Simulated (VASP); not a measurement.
# InSe: binding of two layers

InSe, sheet, 8 atoms in the cell. PBE with dDsC; PAW potentials Se, In_d (PBE set).

Vacuum (Å): 14; k-point spacing in the plane (1/Å): 0.3; In-plane mesh in multiples of three: yes; Starting cell: layer relaxed first with the same functional; Shift of the second layer (fractional): 0, 0.

## Input

INCAR:
```
SYSTEM = InSe
PREC = Accurate
ENCUT = 310
EDIFF = 1E-6
ISMEAR = 0
SIGMA = 0.05
LREAL = .False.
LASPH = .True.
ALGO = Normal
NELM = 120
LWAVE = .False.
LCHARG = .False.
GGA = PE
IVDW = 4
KPAR = 4
```

KPOINTS:
```
Automatic mesh
0
Gamma
  6 6 1
  0 0 0
```

POSCAR.step1:
```
InSe
1.0
    4.0317295497      0.0000000000      0.0000000000
    2.0158647748      3.4915802112      0.0000000000
    0.0000000000      0.0000000000     19.3943413735
Se In
2 2
Direct
    0.0000000000      0.0000000000      0.6390699810
    0.0000000000      0.0000000000      0.3609300190
    0.6666666667      0.6666666667      0.4277180566
    0.6666666667      0.6666666667      0.5722742303
```

POSCAR.step2:
```
InSe
1.0
    4.0317295497      0.0000000000      0.0000000000
    2.0158647748      3.4915802112      0.0000000000
    0.0000000000      0.0000000000     27.6520533712
Se In
4 4
Direct
    0.0000000000      0.0000000000      0.4482249909
    0.0000000000      0.0000000000      0.2531457576
    0.0000000000      0.0000000000      0.7468542424
    0.0000000000      0.0000000000      0.5517750091
    0.6666666667      0.6666666667      0.2999889335
    0.6666666667      0.6666666667      0.4013764052
    0.6666666667      0.6666666667      0.5986181850
    0.6666666667      0.6666666667      0.7000056567
```

POSCAR.step3:
```
InSe
1.0
    4.0317295497      0.0000000000      0.0000000000
    2.0158647748      3.4915802112      0.0000000000
    0.0000000000      0.0000000000     27.9020533754
Se In
4 4
Direct
    0.0000000000      0.0000000000      0.4442089336
    0.0000000000      0.0000000000      0.2508775933
    0.0000000000      0.0000000000      0.7491224067
    0.0000000000      0.0000000000      0.5557910664
    0.6666666667      0.6666666667      0.2973010585
    0.6666666667      0.6666666667      0.3977801072
    0.6666666667      0.6666666667      0.6022145315
    0.6666666667      0.6666666667      0.7026935802
```

POSCAR.step4:
```
InSe
1.0
    4.0317295497      0.0000000000      0.0000000000
    2.0158647748      3.4915802112      0.0000000000
    0.0000000000      0.0000000000     28.1520533756
Se In
4 4
Direct
    0.0000000000      0.0000000000      0.4402642041
    0.0000000000      0.0000000000      0.2486497133
    0.0000000000      0.0000000000      0.7513502867
    0.0000000000      0.0000000000      0.5597357959
    0.6666666667      0.6666666667      0.2946609220
    0.6666666667      0.6666666667      0.3942476819
    0.6666666667      0.6666666667      0.6057470045
    0.6666666667      0.6666666667      0.7053337643
```

POSCAR.step5:
```
InSe
1.0
    4.0317295497      0.0000000000      0.0000000000
    2.0158647748      3.4915802112      0.0000000000
    0.0000000000      0.0000000000     28.4020533704
Se In
4 4
Direct
    0.0000000000      0.0000000000      0.4363889191
    0.0000000000      0.0000000000      0.2464610537
    0.0000000000      0.0000000000      0.7535389463
    0.0000000000      0.0000000000      0.5636110809
    0.6666666667      0.6666666667      0.2920672633
    0.6666666667      0.6666666667      0.3907774426
    0.6666666667      0.6666666667      0.6092172905
    0.6666666667      0.6666666667      0.7079274698
```

POSCAR.step6:
```
InSe
1.0
    4.0317295497      0.0000000000      0.0000000000
    2.0158647748      3.4915802112      0.0000000000
    0.0000000000      0.0000000000     28.6520533713
Se In
4 4
Direct
    0.0000000000      0.0000000000      0.4325812608
    0.0000000000      0.0000000000      0.2443105878
    0.0000000000      0.0000000000      0.7556894122
    0.0000000000      0.0000000000      0.5674187392
    0.6666666667      0.6666666667      0.2895188660
    0.6666666667      0.6666666667      0.3873677616
    0.6666666667      0.6666666667      0.6126270175
    0.6666666667      0.6666666667      0.7104759131
```

POSCAR.step7:
```
InSe
1.0
    4.0317295497      0.0000000000      0.0000000000
    2.0158647748      3.4915802112      0.0000000000
    0.0000000000      0.0000000000     29.0520533745
Se In
4 4
Direct
    0.0000000000      0.0000000000      0.4266253133
    0.0000000000      0.0000000000      0.2409468243
    0.0000000000      0.0000000000      0.7590531757
    0.0000000000      0.0000000000      0.5733746867
    0.6666666667      0.6666666667      0.2855326574
    0.6666666667      0.6666666667      0.3820343312
    0.6666666667      0.6666666667      0.6179605198
    0.6666666667      0.6666666667      0.7144621936
```

POSCAR.step8:
```
InSe
1.0
    4.0317295497      0.0000000000      0.0000000000
    2.0158647748      3.4915802112      0.0000000000
    0.0000000000      0.0000000000     29.6520533753
Se In
4 4
Direct
    0.0000000000      0.0000000000      0.4179926839
    0.0000000000      0.0000000000      0.2360713409
    0.0000000000      0.0000000000      0.7639286591
    0.0000000000      0.0000000000      0.5820073161
    0.6666666667      0.6666666667      0.2797549936
    0.6666666667      0.6666666667      0.3743039864
    0.6666666667      0.6666666667      0.6256909688
    0.6666666667      0.6666666667      0.7202399616
```

Commands (each step's output is kept before the next begins):
```
cat potpaw_PBE.64/Se/POTCAR potpaw_PBE.64/In_d/POTCAR > POTCAR
cp POSCAR.step1 POSCAR
mpirun -np 4 vasp_std > vasp.out
rm WAVECAR CHG
cp POSCAR.step2 POSCAR
mpirun -np 4 vasp_std > vasp.out
rm WAVECAR CHG
cp POSCAR.step3 POSCAR
mpirun -np 4 vasp_std > vasp.out
rm WAVECAR CHG
cp POSCAR.step4 POSCAR
mpirun -np 4 vasp_std > vasp.out
rm WAVECAR CHG
cp POSCAR.step5 POSCAR
mpirun -np 4 vasp_std > vasp.out
rm WAVECAR CHG
cp POSCAR.step6 POSCAR
mpirun -np 4 vasp_std > vasp.out
rm WAVECAR CHG
cp POSCAR.step7 POSCAR
mpirun -np 4 vasp_std > vasp.out
rm WAVECAR CHG
cp POSCAR.step8 POSCAR
mpirun -np 4 vasp_std > vasp.out
```

## Result

- Binding energy (meV/Å²): -10.2
- Distance between the layers' facing planes (Å): 3.93

Binding curve:

| distance (Å) | energy (eV per cell) |
|---|---|
| 2.86 | 0.2565 |
| 3.11 | 0.0207 |
| 3.36 | -0.0880 |
| 3.61 | -0.1311 |
| 3.86 | -0.1437 |
| 4.26 | -0.1303 |
| 4.86 | -0.1000 |

VASP 6.6.1 took 514 s on 4 cores (Intel Xeon Platinum 8259CL @ 2.50GHz (Skylake/Cascade Lake)), a shared host.
